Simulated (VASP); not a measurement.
# LiHF2 (C2/m) in VASP: further runs

Runs on LiHF2. Level: PBEsol. Tasks: single point, relaxation of the atoms.

Everything below comes from runs of VASP 6.6.1. Logs are shortened: lines on timing, memory, paths and dates and some standing lists are left out, and cuts for length are marked.

## Step 1: The cell of the first run

Symmetry: C2/m, No. 12, monoclinic system. The conventional cell has a = 5.207 Å, b = 2.992 Å, c = 4.714 Å, α = 90.00°, β = 111.70°, γ = 90.00°. Li (site symmetry 2/m) has 6 F at 2.02 to 2.03 Å and 6 H at 2.79 Å within 2.8 Å. Within 1.5 Å of H (site symmetry 2/m) lie 2 F at 1.14 Å. Within 1.5 Å of F (site symmetry m) lie 1 H at 1.14 Å.

## Step 2: Single point, PBEsol (strain xx of +0.005, then relaxed in part)

INCAR

```
SYSTEM = LiHF2
PREC = Accurate
ENCUT = 520
EDIFF = 1E-7
ISMEAR = 0
SIGMA = 0.01
LREAL = .FALSE.
LASPH = .TRUE.
NELM = 60
ALGO = Normal
ISIF = 2
LWAVE = .FALSE.
LCHARG = .FALSE.
GGA = PS
NBANDS = 17
```

KPOINTS

```
Automatic mesh
0
G
  8 8 4
  0 0 0
```

POSCAR

```
LiHF2
1.0
    2.5901833073     -1.4957763656     -0.2626349015
    2.5901833073      1.4957763656     -0.2626349015
   -3.0047949721      0.0000000000      4.7066771643
Li H F
1 1 2
Direct
    0.0000000000      0.0000000000      0.0000000000
    0.0000000000      0.0000000000      0.5000000000
    0.1740304003      0.1740304003      0.7606949545
    0.8259695997      0.8259695997      0.2393050455
```

Potentials or basis: VASP PAW PBE potentials, release 64 (Li_sv, H, F).

Started as:

```bash
cat potpaw_PBE.64/Li_sv/POTCAR potpaw_PBE.64/H/POTCAR potpaw_PBE.64/F/POTCAR > POTCAR
mpirun -np 1 vasp_std > vasp.out
```

OUTCAR:

```text
SYSTEM = LiHF2
   PREC = Accurate
   ENCUT = 520
   EDIFF = 1E-7
   ISMEAR = 0
   LREAL = .FALSE.
   LASPH = .TRUE.
   NELM = 60
   ISIF = 2
   GGA = PS

 ion  position               nearest neighbor table
   1  0.000  0.000  0.000-   4 2.02   4 2.02   3 2.02   3 2.02   3 2.03   4 2.03
   2  0.000  0.000  0.500-   3 1.14   4 1.14
   3  0.174  0.174  0.761-   2 1.14   1 2.02   1 2.02   1 2.03
   4  0.826  0.826  0.239-   2 1.14   1 2.02   1 2.02   1 2.03

  Warning from LATTYP: Got some problem with cell dimensions!
  Tried to take original basis but could not verify dimensions!
  LATTYP: Found a base centered monoclinic cell.
 ALAT       =     5.2069287135
 B/A-ratio  =     0.5745330685
 C/A-ratio  =     0.9052401487
 COS(beta)  =    -0.3697145305

  Lattice vectors:

 A1 = (  -2.5901833073,   1.4957763656,   0.2626349015)
 A2 = (  -2.5901833073,  -1.4957763656,   0.2626349015)
 A3 = (   2.1755716425,   0.0000000000,   4.1814073613)

Analysis of symmetry for initial positions (statically):
=====================================================================
 Subroutine PRICEL returns:
 Original cell was already a primitive cell.

 Routine SETGRP: Setting up the symmetry group for a
 base centered monoclinic supercell.

 Subroutine GETGRP returns: Found  4 space group operations
 (whereof  4 operations were pure point group operations)
 out of a pool of  4 trial point group operations.

The static configuration has the point symmetry C_2h.

Analysis of symmetry for dynamics (positions and initial velocities):
=====================================================================
 Subroutine PRICEL returns:
 Original cell was already a primitive cell.

 Routine SETGRP: Setting up the symmetry group for a
 base centered monoclinic supercell.

 Subroutine GETGRP returns: Found  4 space group operations
 (whereof  4 operations were pure point group operations)
 out of a pool of  4 trial point group operations.

The dynamic configuration has the point symmetry C_2h.

 Subroutine INISYM returns: Found  4 space group operations
 (whereof  4 operations are pure point group operations),
 and found     1 'primitive' translations

----------------------------------------------------------------------------------------

                                     Primitive cell

  volume of cell :      34.1097

  direct lattice vectors                    reciprocal lattice vectors
     2.590183307 -1.495776366 -0.262634902     0.206397133 -0.334274569  0.131766222
     2.590183307  1.495776366 -0.262634902     0.206397133  0.334274569  0.131766222
    -3.004794972  0.000000000  4.706677164     0.023034123  0.000000000  0.227169355

  length of vectors
     3.002561172  3.002561172  5.584048957     0.414368919  0.414368919  0.228334156

  position of ions in fractional coordinates (direct lattice)
     0.000000000  0.000000000  0.000000000
     0.000000000  0.000000000  0.500000000
     0.174030400  0.174030400  0.760694955
     0.825969600  0.825969600  0.239305045

  ion indices of the primitive-cell ions
   primitive index   ion index
                 1           1
                 2           2
                 3           3
                 4           4

----------------------------------------------------------------------------------------

 KPOINTS: Automatic mesh

Automatic generation of k-mesh.
 Grid dimensions read from file:
 generate k-points for:    8    8    4

 Generating k-lattice:

  Cartesian coordinates                     Fractional coordinates (reciprocal lattice)
     0.025799642 -0.041784321  0.016470778     0.125000000  0.000000000  0.000000000
     0.025799642  0.041784321  0.016470778     0.000000000  0.125000000  0.000000000
     0.005758531  0.000000000  0.056792339     0.000000000  0.000000000  0.250000000

  Length of vectors
     0.051796115  0.051796115  0.057083539

  Shift w.r.t. Gamma in fractional coordinates (k-lattice)
     0.000000000  0.000000000  0.000000000

 Subroutine IBZKPT returns following result:
 ===========================================

 Found     78 irreducible k-points:

 Following reciprocal coordinates:
            Coordinates               Weight
  0.000000  0.000000  0.000000      1.000000
  0.125000 -0.000000 -0.000000      4.000000
  0.250000 -0.000000 -0.000000      4.000000
  0.375000  0.000000 -0.000000      4.000000
  0.500000 -0.000000 -0.000000      2.000000
  0.125000  0.125000 -0.000000      2.000000
[... 16 lines left out ...]
  0.125000  0.000000  0.250000      4.000000
  0.250000  0.000000  0.250000      4.000000
 [... further k-points ...]
   k-points           NKPTS =     78   k-points in BZ     NKDIM =     78   number of bands    NBANDS=     17
   number of dos      NEDOS =    301   number of ions     NIONS =      4
   total plane-waves  NPLWV =  24192
   dimension x,y,z NGX =    24 NGY =   24 NGZ =   42
   dimension x,y,z NGXF=    48 NGYF=   48 NGZF=   84
   ions per type =               1   1   2
   NGX,Y,Z   is equivalent  to a cutoff of  13.29, 13.29, 12.50 a.u.
   NGXF,Y,Z  is equivalent  to a cutoff of  26.58, 26.58, 25.01 a.u.
 SYSTEM =  LiHF2
   PREC   = accura    normal or accurate (medium, high low for compatibility)
   ISTART =      0    job   : 0-new  1-cont  2-samecut
   ICHARG =      2    charge: 1-file 2-atom 10-const
   ISPIN  =      1    spin polarized calculation?
   LNONCOLLINEAR =      F non collinear calculations
   LSORBIT =      F    spin-orbit coupling
   LASPH  =      T    aspherical Exc in radial PAW
   ENCUT  =  520.0 eV  38.22 Ry    6.18 a.u.   5.58  5.58 10.38*2*pi/ulx,y,z
   NELM   =     60;   NELMIN=  2; NELMDL= -5     # of ELM steps
   EDIFF  = 0.1E-06   stopping-criterion for ELM
   LREAL  =      F    real-space projection
   EDIFFG = 0.1E-05   stopping-criterion for IOM
   NSW    =      0    number of steps for IOM
   IBRION =     -1    ionic relax: 0-MD 1-quasi-New 2-CG
   NFREE  =      0    steps in history (QN), initial steepest desc. (CG)
   ISIF   =      2    stress and relaxation
   ISYM   =      2    0-nonsym 1-usesym 2-fastsym
   POTIM  = 0.5000    time-step for ionic-motion
   TEBEG  =    0.0;   TEEND  =   0.0 temperature during run
   PSTRESS=    0.0 pullay stress
   NELECT =      18.0000    total number of electrons
   NUPDOWN=      -1.0000    fix difference up-down
   EMIN   =  10.00;   EMAX   =-10.00  energy-range for DOS
   EFERMI =   0.00;   METHOD = LEGACY
   ISMEAR =     0;   SIGMA  =   0.01  broadening in eV -4-tet -1-fermi 0-gaus
   EFERMI_NEDOS =   21; number of points for ismear=-14 and -15
   IALGO  =     38    algorithm
   IMIX   =      4    mixing-type and parameters
     AMIX     =   0.40;   BMIX     =  1.00
     AMIX_MAG =   1.60;   BMIX_MAG =  1.00
  volume/ion in A,a.u.               =       8.53        57.55
  Fermi-wavevector in a.u.,A,eV,Ry     =   1.322939  2.499992 23.812480  1.750168
  Thomas-Fermi vector in A             =   2.452584
   LORBIT       =      0    0 simple, 1 ext, 2 COOP (PROOUT), +10 PAW based schemes
   GGA     = PS    functional components
   LHFCALC =     F    Hartree Fock is set to
   AEXX    =    0.0000 exact exchange contribution
   IVDW    =     0    specifies the selected vdW correction
   LEPSILON=     F    determine dielectric tensor
   LRPA    =     F    only Hartree local field effects (RPA)
 non-spin polarized calculation
 Gauss-broadening in eV      SIGMA  =   0.01
  energy-cutoff  :      520.00
  volume of cell :       34.11
 maximum number of plane-waves:       940
 NGX is ok and might be reduce to    24
   NGX = 11   NGY = 11   NGZ = 21

 number of electron      17.9999995 magnetization

 Free energy of the ion-electron system (eV)
  ---------------------------------------------------
  ext. energy  EPLUGINS =         0.00000000
  ---------------------------------------------------
  free energy    TOTEN  =       -18.60379458 eV

  energy without entropy =      -18.60379458  energy(sigma->0) =      -18.60379458

 E-fermi :  -2.7867     XC(G=0):  -9.2127

 val. band max:       -2.9501087116   @ k =   0.0000   0.0000   0.5000
 cond. band min:       5.1179980843   @ k =   0.0000   0.0000   0.0000
 fundamental gap:      8.0681067959
 Fermi energy:        -2.7867232306

 k-point     1 :       0.0000    0.0000    0.0000
  band No.  band energies     occupation
      1     -42.8581      2.00000
      2     -23.8460      2.00000
      3     -22.3906      2.00000
      4      -8.5718      2.00000
      5      -3.3711      2.00000
      6      -3.3593      2.00000
[... 9 lines left out ...]
     16      20.3989      0.00000
     17      20.5124      0.00000

 k-point     2 :       0.1250   -0.0000   -0.0000
  band No.  band energies     occupation
      1     -42.8543      2.00000
      2     -23.7942      2.00000
      3     -22.3884      2.00000
      4      -8.4587      2.00000
      5      -3.6477      2.00000
      6      -3.5302      2.00000
[... 9 lines left out ...]
     16      17.7019      0.00000
     17      20.7801      0.00000

 k-point     3 :       0.2500   -0.0000   -0.0000
  band No.  band energies     occupation
      1     -42.8452      2.00000
      2     -23.6570      2.00000
      3     -22.3949      2.00000
      4      -8.1528      2.00000
      5      -4.3834      2.00000
      6      -3.9940      2.00000
[... 9 lines left out ...]
     16      16.4901      0.00000
     17      20.6316      0.00000

 k-point     4 :       0.3750    0.0000   -0.0000
  band No.  band energies     occupation
      1     -42.8360      2.00000
      2     -23.4973      2.00000
      3     -22.4230      2.00000
      4      -7.7830      2.00000
      5      -5.1156      2.00000
      6      -4.3246      2.00000
[... 9 lines left out ...]
     16      16.3233      0.00000
     17      20.1334      0.00000

 k-point     5 :       0.5000   -0.0000   -0.0000
  band No.  band energies     occupation
      1     -42.8322      2.00000
      2     -23.4214      2.00000
      3     -22.4439      2.00000
      4      -7.6011      2.00000
      5      -5.4209      2.00000
      6      -4.4115      2.00000
[... 9 lines left out ...]
     16      16.2371      0.00000
     17      19.9687      0.00000

 k-point     6 :       0.1250    0.1250   -0.0000
  band No.  band energies     occupation
      1     -42.8544      2.00000
      2     -23.7608      2.00000
      3     -22.4379      2.00000
      4      -8.3138      2.00000
      5      -3.9094      2.00000
      6      -3.4376      2.00000
[... 9 lines left out ...]
     16      18.5699      0.00000
     17      20.5220      0.00000

 k-point     7 :       0.2500    0.1250   -0.0000
  band No.  band energies     occupation
      1     -42.8479      2.00000
      2     -23.6449      2.00000
      3     -22.4686      2.00000
      4      -8.0173      2.00000
      5      -4.4110      2.00000
      6      -3.7678      2.00000
[... 9 lines left out ...]
     16      17.2348      0.00000
     17      20.7778      0.00000

 k-point     8 :       0.3750    0.1250   -0.0000
  band No.  band energies     occupation
      1     -42.8388      2.00000
      2     -23.5003      2.00000
      3     -22.4762      2.00000
      4      -7.7086      2.00000
      5      -4.9598      2.00000
      6      -4.1460      2.00000
[... 9 lines left out ...]
     16      16.6954      0.00000
     17      19.6726      0.00000
[... 203 lines left out ...]
      1     -42.8326      2.00000
      2     -23.4285      2.00000
      3     -22.4430      2.00000
      4      -7.6302      2.00000
      5      -5.2400      2.00000
      6      -4.4855      2.00000
[... 9 lines left out ...]
     16      16.4872      0.00000
     17      19.4998      0.00000

 k-point    20 :      -0.3750    0.3750    0.0000
  band No.  band energies     occupation
      1     -42.8298      2.00000
      2     -23.4352      2.00000
      3     -22.3779      2.00000
      4      -7.7427      2.00000
      5      -5.1052      2.00000
      6      -4.5377      2.00000
[... 9 lines left out ...]
     16      16.2377      0.00000
     17      19.9100      0.00000

 k-point    21 :       0.5000    0.5000   -0.0000
  band No.  band energies     occupation
      1     -42.8327      2.00000
      2     -23.4240      2.00000
      3     -22.4497      2.00000
      4      -7.6042      2.00000
      5      -5.4224      2.00000
      6      -4.4053      2.00000
[... 9 lines left out ...]
     16      16.3178      0.00000
     17      20.0667      0.00000

 k-point    22 :       0.0000    0.0000    0.2500
  band No.  band energies     occupation
      1     -42.8579      2.00000
      2     -23.7398      2.00000
      3     -22.5409      2.00000
      4      -8.1156      2.00000
      5      -3.8751      2.00000
      6      -3.4910      2.00000
[... 9 lines left out ...]
     16      21.2101      0.00000
     17      21.3275      0.00000

 k-point    23 :       0.1250    0.0000    0.2500
  band No.  band energies     occupation
      1     -42.8542      2.00000
      2     -23.6422      2.00000
      3     -22.5980      2.00000
      4      -7.8089      2.00000
      5      -4.3153      2.00000
      6      -3.7108      2.00000
[... 9 lines left out ...]
     16      18.7041      0.00000
     17      21.8502      0.00000

 k-point    24 :       0.2500    0.0000    0.2500
  band No.  band energies     occupation
      1     -42.8450      2.00000
      2     -23.5144      2.00000
      3     -22.5839      2.00000
      4      -7.5616      2.00000
      5      -4.7570      2.00000
      6      -4.2533      2.00000
[... 9 lines left out ...]
     16      17.5893      0.00000
     17      20.5207      0.00000

 [... further k-points ...]
[... 5 lines left out ...]
  --------------------------------------------------------------------------------------
  -------------------------------------------------------------------------------------
  Total       -0.1755154     -0.1264543      0.0540189      0.0000000      0.0000000      0.0193216
  in kB       -8.2441971     -5.9397330      2.5373435      0.0000000      0.0000000      0.9075625
  external PRESSURE =      -3.8821956 kB  Pullay stress =       0.0000000 kB

 VOLUME and BASIS-vectors are now :
 -----------------------------------------------------------------------------
  energy-cutoff  :      520.00
  volume of cell :       34.11
      direct lattice vectors                 reciprocal lattice vectors
     2.590183307 -1.495776366 -0.262634902     0.206397133 -0.334274569  0.131766222
     2.590183307  1.495776366 -0.262634902     0.206397133  0.334274569  0.131766222
    -3.004794972  0.000000000  4.706677164     0.023034123  0.000000000  0.227169355

 POSITION                                       TOTAL-FORCE (eV/Angst)
 -----------------------------------------------------------------------------------
      0.00000      0.00000      0.00000         0.000000      0.000000     -0.000000
     -1.50240      0.00000      2.35334         0.000000      0.000000     -0.000000
     -1.38419      0.00000      3.48893         0.006712      0.000000      0.062058
      3.55976      0.00000      0.69247        -0.006712      0.000000     -0.062058
 -----------------------------------------------------------------------------------
    total drift:                                0.000000      0.000000     -0.000000

  FREE ENERGIE OF THE ION-ELECTRON SYSTEM (eV)
  ---------------------------------------------------
  free  energy   TOTEN  =       -18.6037945837 eV

  energy  without entropy=      -18.6037945837  energy(sigma->0) =      -18.60379458
```

Wall time 14 s (1 thread of Intel Xeon 6975P-C (Granite Rapids), shared host); peak memory 0.18 GiB.

What came out:

```yaml
Free_energy: -18.6038 eV
Largest_force: 0.062 eV/Å
Band_gap_on_the_k_mesh: 8.07 eV (least direct gap 8.28 eV)
```

Forces on the atoms (eV/Å):
```
Li   0.000  0.000  0.000
H    0.000  0.000  0.000
F    0.007  0.000  0.062
F   -0.007  0.000 -0.062
```

Caveat: the cell differs from its parent crystal (strain xx of +0.005, then relaxed in part); the cutoff is under 1.25 times the usual one of these potentials, so pressure, stress and relaxed cells hold a basis-set (Pulay) error; the PAW data sets were made with another functional, which shifts forces and pressure a little.

## Step 3: Single point, PBEsol (strain zz of -0.005, then relaxed in part)

INCAR

```
PREC = Accurate ; ENCUT = 520
EDIFF = 1E-7 ; ISMEAR = 0
SIGMA = 0.01 ; LREAL = F
LASPH = T ; NELM = 60
ALGO = Normal ; ISIF = 2
LWAVE = F ; LCHARG = F
GGA = PS ; NBANDS = 17
```

KPOINTS

```
regular mesh
0
Gamma
  8 8 4
```

POSCAR

```
LiHF2
1.0
    2.5772968232     -1.4957763656     -0.2613217270
    2.5772968232      1.4957763656     -0.2613217270
   -2.9898457434      0.0000000000      4.6831437784
Li H F
1 1 2
Direct
    0.0000000000      0.0000000000      0.0000000000
    0.0000000000      0.0000000000      0.5000000000
    0.1745419817      0.1745419817      0.7615435785
    0.8254580183      0.8254580183      0.2384564215
```

Potentials or basis: VASP PAW PBE potentials, release 64 (Li_sv, H, F).

Started as:

```bash
cat potpaw_PBE.64/Li_sv/POTCAR potpaw_PBE.64/H/POTCAR potpaw_PBE.64/F/POTCAR > POTCAR
mpirun -np 1 vasp_std > vasp.out
```

It took 14 s on 1 thread of Intel Xeon 6975P-C (Granite Rapids), shared host; peak memory 0.17 GiB.

Results (log left out):

```
Free energy            : -18.6028 eV
Largest force          : 0.063 eV/Å
Band gap on the k mesh : 8.12 eV (least direct gap 8.33 eV)
```

Forces on the atoms (eV/Å):
```
Li   0.000  0.000  0.000
H    0.000  0.000  0.000
F    0.007  0.000  0.063
F   -0.007  0.000 -0.063
```

Levels at points of the mesh, in eV from the valence-band top:
```csv
k point,band 5,band 6,band 7,band 8,band 9,band 10,band 11,band 12,band 13,band 14
"(0.00, 0.00, 0.00)",-0.41,-0.41,-0.22,-0.22,-0.22,8.12,12.89,16.98,18.43,19.79
"(0.50, 0.00, 0.00)",-2.50,-1.47,-1.18,-0.98,-0.12,13.49,14.02,14.08,16.19,18.29
"(0.50, 0.50, 0.00)",-2.50,-1.47,-1.18,-0.98,-0.12,13.48,14.02,14.08,16.18,18.28
"(0.00, 0.00, 0.50)",-1.75,-0.62,-0.62,0.00,0.00,9.09,12.19,15.87,19.38,19.39
"(0.50, 0.00, 0.50)",-2.42,-1.36,-0.74,-0.61,-0.47,11.58,13.65,16.17,17.94,17.99
"(0.50, 0.50, 0.50)",-2.42,-1.36,-0.74,-0.61,-0.47,11.59,13.65,16.19,17.94,17.99
```

Caveat: the cell differs from its parent crystal (strain zz of -0.005, then relaxed in part); the cutoff is under 1.25 times the usual one of these potentials, so pressure, stress and relaxed cells hold a basis-set (Pulay) error; the PAW data sets were made with another functional, which shifts forces and pressure a little.

[end of part 1 of 2]
